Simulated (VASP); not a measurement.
# A VASP 6.6.1 single-point calculation on Cu2Se

INCAR

```
NSW = 0
ISMEAR = -1
ISIF = 2
IBRION = -1
EDIFF = 0.001
NBANDS = 16
ENCUT = 520
SIGMA = 0.02
LREAL = .FALSE.
PREC = Accurate
LASPH = .TRUE.
LWAVE = .FALSE.
GGA = RP
LCHARG = .FALSE.
NELM = 78
```

KPOINTS

```
KPOINTS created by Atomic Simulation Environment
0
Gamma
8 8 8
0 0 0
```

POSCAR

```
Cu Se
 1.0000000000000000
     0.0000000000000000    2.9236091444999999    2.9236091444999999
     2.9236091444999999    0.0000000000000000    2.9236091444999999
     2.9236091444999999    2.9236091444999999    0.0000000000000000
 Cu  Se
   2   1
Cartesian
  1.4618045722499999  1.4618045722499999  1.4618045722499999
  2.9236091444999999  2.9236091444999999  2.9236091444999999
  0.0000000000000000  0.0000000000000000  0.0000000000000000
```

The recommended PBE PAW datasets give the neutral cell 28 valence electrons.

Command

```
mpirun -np 1 vasp_std
```

OSZICAR

```
N       E                     dE             d eps       ncg     rms          rms(c)
DAV:   1     0.173323321749E+03    0.17332E+03   -0.13340E+04   928   0.246E+03
DAV:   2    -0.541467030785E+00   -0.17386E+03   -0.17108E+03   928   0.372E+02
DAV:   3    -0.104355459605E+02   -0.98941E+01   -0.97641E+01  1480   0.108E+02
DAV:   4    -0.105907833347E+02   -0.15524E+00   -0.15463E+00  1048   0.121E+01
DAV:   5    -0.105959903008E+02   -0.52070E-02   -0.51455E-02  1400   0.164E+00    0.925E+00
DAV:   6    -0.104055509758E+02    0.19044E+00   -0.22378E+01  1184   0.147E+02    0.620E+00
DAV:   7    -0.958174113605E+01    0.82381E+00   -0.44411E+00  1184   0.826E+01    0.178E+00
DAV:   8    -0.960468619704E+01   -0.22945E-01   -0.68575E-01  1328   0.183E+01    0.110E+00
DAV:   9    -0.960400978924E+01    0.67641E-03   -0.50901E-02  1488   0.962E+00    0.592E-01
DAV:  10    -0.959835256982E+01    0.56572E-02   -0.25607E-02  1448   0.749E+00    0.120E-01
DAV:  11    -0.959863784691E+01   -0.28528E-03   -0.25337E-03   704   0.863E-01
   1 F= -.95986378E+01 E0= -.95982210E+01  d E =-.833741E-03
```

Standard output (part)

```
POSCAR found type information on POSCAR CuSe
 POSCAR found :  2 types and       3 ions
 LDA part: xc-table for (Slater+PW92), standard interpolation
 POSCAR, INCAR and KPOINTS ok, starting setup
 WAVECAR not read
 entering main loop
```

From OUTCAR

```
k-points           NKPTS =     29   k-points in BZ     NKDIM =     29   number of bands    NBANDS=     16

   NELECT =      28.0000    total number of electrons

   dimension x,y,z NGX =    32 NGY =   32 NGZ =   32
   dimension x,y,z NGXF=    64 NGYF=   64 NGZF=   64

  energy-cutoff  :      520.00
  volume of cell :       49.98
      direct lattice vectors                 reciprocal lattice vectors
     0.000000000  2.923609144  2.923609144    -0.171021493  0.171021493  0.171021493
     2.923609144  0.000000000  2.923609144     0.171021493 -0.171021493  0.171021493
     2.923609144  2.923609144  0.000000000     0.171021493  0.171021493 -0.171021493

 k-points in reciprocal lattice and weights: KPOINTS created by Atomic Simulation Env
   0.00000000  0.00000000  0.00000000       0.002
   0.12500000  0.00000000  0.00000000       0.016
   0.25000000  0.00000000  0.00000000       0.016
   0.37500000  0.00000000  0.00000000       0.016
   0.50000000  0.00000000  0.00000000       0.008
   0.12500000  0.12500000  0.00000000       0.012
   0.25000000  0.12500000  0.00000000       0.047
   0.37500000  0.12500000  0.00000000       0.047
   ...

 E-fermi :   5.5988

 k-point     1 :       0.0000    0.0000    0.0000
  band No.  band energies     occupation
      1      -8.6146      2.00000
      2       1.4216      2.00000
      3       1.4216      2.00000
      4       1.4216      2.00000
      5       2.4813      2.00000
      6       2.4813      2.00000
      7       3.3453      2.00000
      8       3.3453      2.00000
      9       3.3453      2.00000
     10       4.0277      2.00000
     11       4.0277      2.00000
     12       4.0366      2.00000
     13       5.4160      1.99979
     14       5.4160      1.99979
     15       5.4160      1.99979
     16      11.0138      0.00000

 k-point     2 :       0.1250    0.0000    0.0000
  band No.  band energies     occupation
      1      -8.5165      2.00000
      2       0.9825      2.00000
      3       1.3925      2.00000
      4       1.3925      2.00000
      5       2.5271      2.00000
      6       2.5271      2.00000
      7       3.0754      2.00000
      8       3.3100      2.00000
      9       3.3100      2.00000
     10       4.0241      2.00000
     11       4.0241      2.00000
     12       4.1555      2.00000
     13       5.4229      1.99970
     14       5.4229      1.99970
     15       5.8512      0.00001
     16      10.4092      0.00000

 k-point     3 :       0.2500    0.0000    0.0000
  band No.  band energies     occupation
      1      -8.2601      2.00000
      2       0.0575      2.00000
      3       1.3286      2.00000
      4       1.3286      2.00000
      5       2.6088      2.00000
      6       2.6088      2.00000
      7       2.7659      2.00000
      8       3.2677      2.00000
      9       3.2677      2.00000
     10       4.0115      2.00000
     11       4.0115      2.00000
     12       4.1894      2.00000
     13       5.4363      1.99941
     14       5.4363      1.99941
     15       6.4620      0.00000
     16       9.9406      0.00000

 ...

  Total        0.5215477      0.5215477      0.5215477      0.0000000      0.0000000      0.0000000
  in kB       16.7192462     16.7192462     16.7192462      0.0000000      0.0000000      0.0000000
  external PRESSURE =      16.7192462 kB  Pullay stress =       0.0000000 kB

 POSITION                                       TOTAL-FORCE (eV/Angst)
 -----------------------------------------------------------------------------------
      1.46180      1.46180      1.46180         0.000000      0.000000      0.000000
      2.92361      2.92361      2.92361        -0.000000     -0.000000     -0.000000
      0.00000      0.00000      0.00000         0.000000      0.000000      0.000000
 -----------------------------------------------------------------------------------
    total drift:                                0.000000      0.000000      0.000000

  FREE ENERGIE OF THE ION-ELECTRON SYSTEM (eV)
  ---------------------------------------------------
  free  energy   TOTEN  =        -9.5986378469 eV

  energy  without entropy=       -9.5978041059  energy(sigma->0) =       -9.59822098
```

It converged. Results: gap between bands v and c on the k mesh -0.14 eV (bands overlap: a metal); least direct gap on the k mesh 0.00 eV; pressure 1.7 GPa. Band v is the last that the valence electrons fill when counted band by band, and c is the next.

On sound settings PBE gives a gap of -0.14 eV on its mesh and a pressure of -1.7 GPa for the intended cell.

The run took about 20 s on one core of a shared host (Intel Xeon Platinum 8488C) and held 0.17 GiB at most.
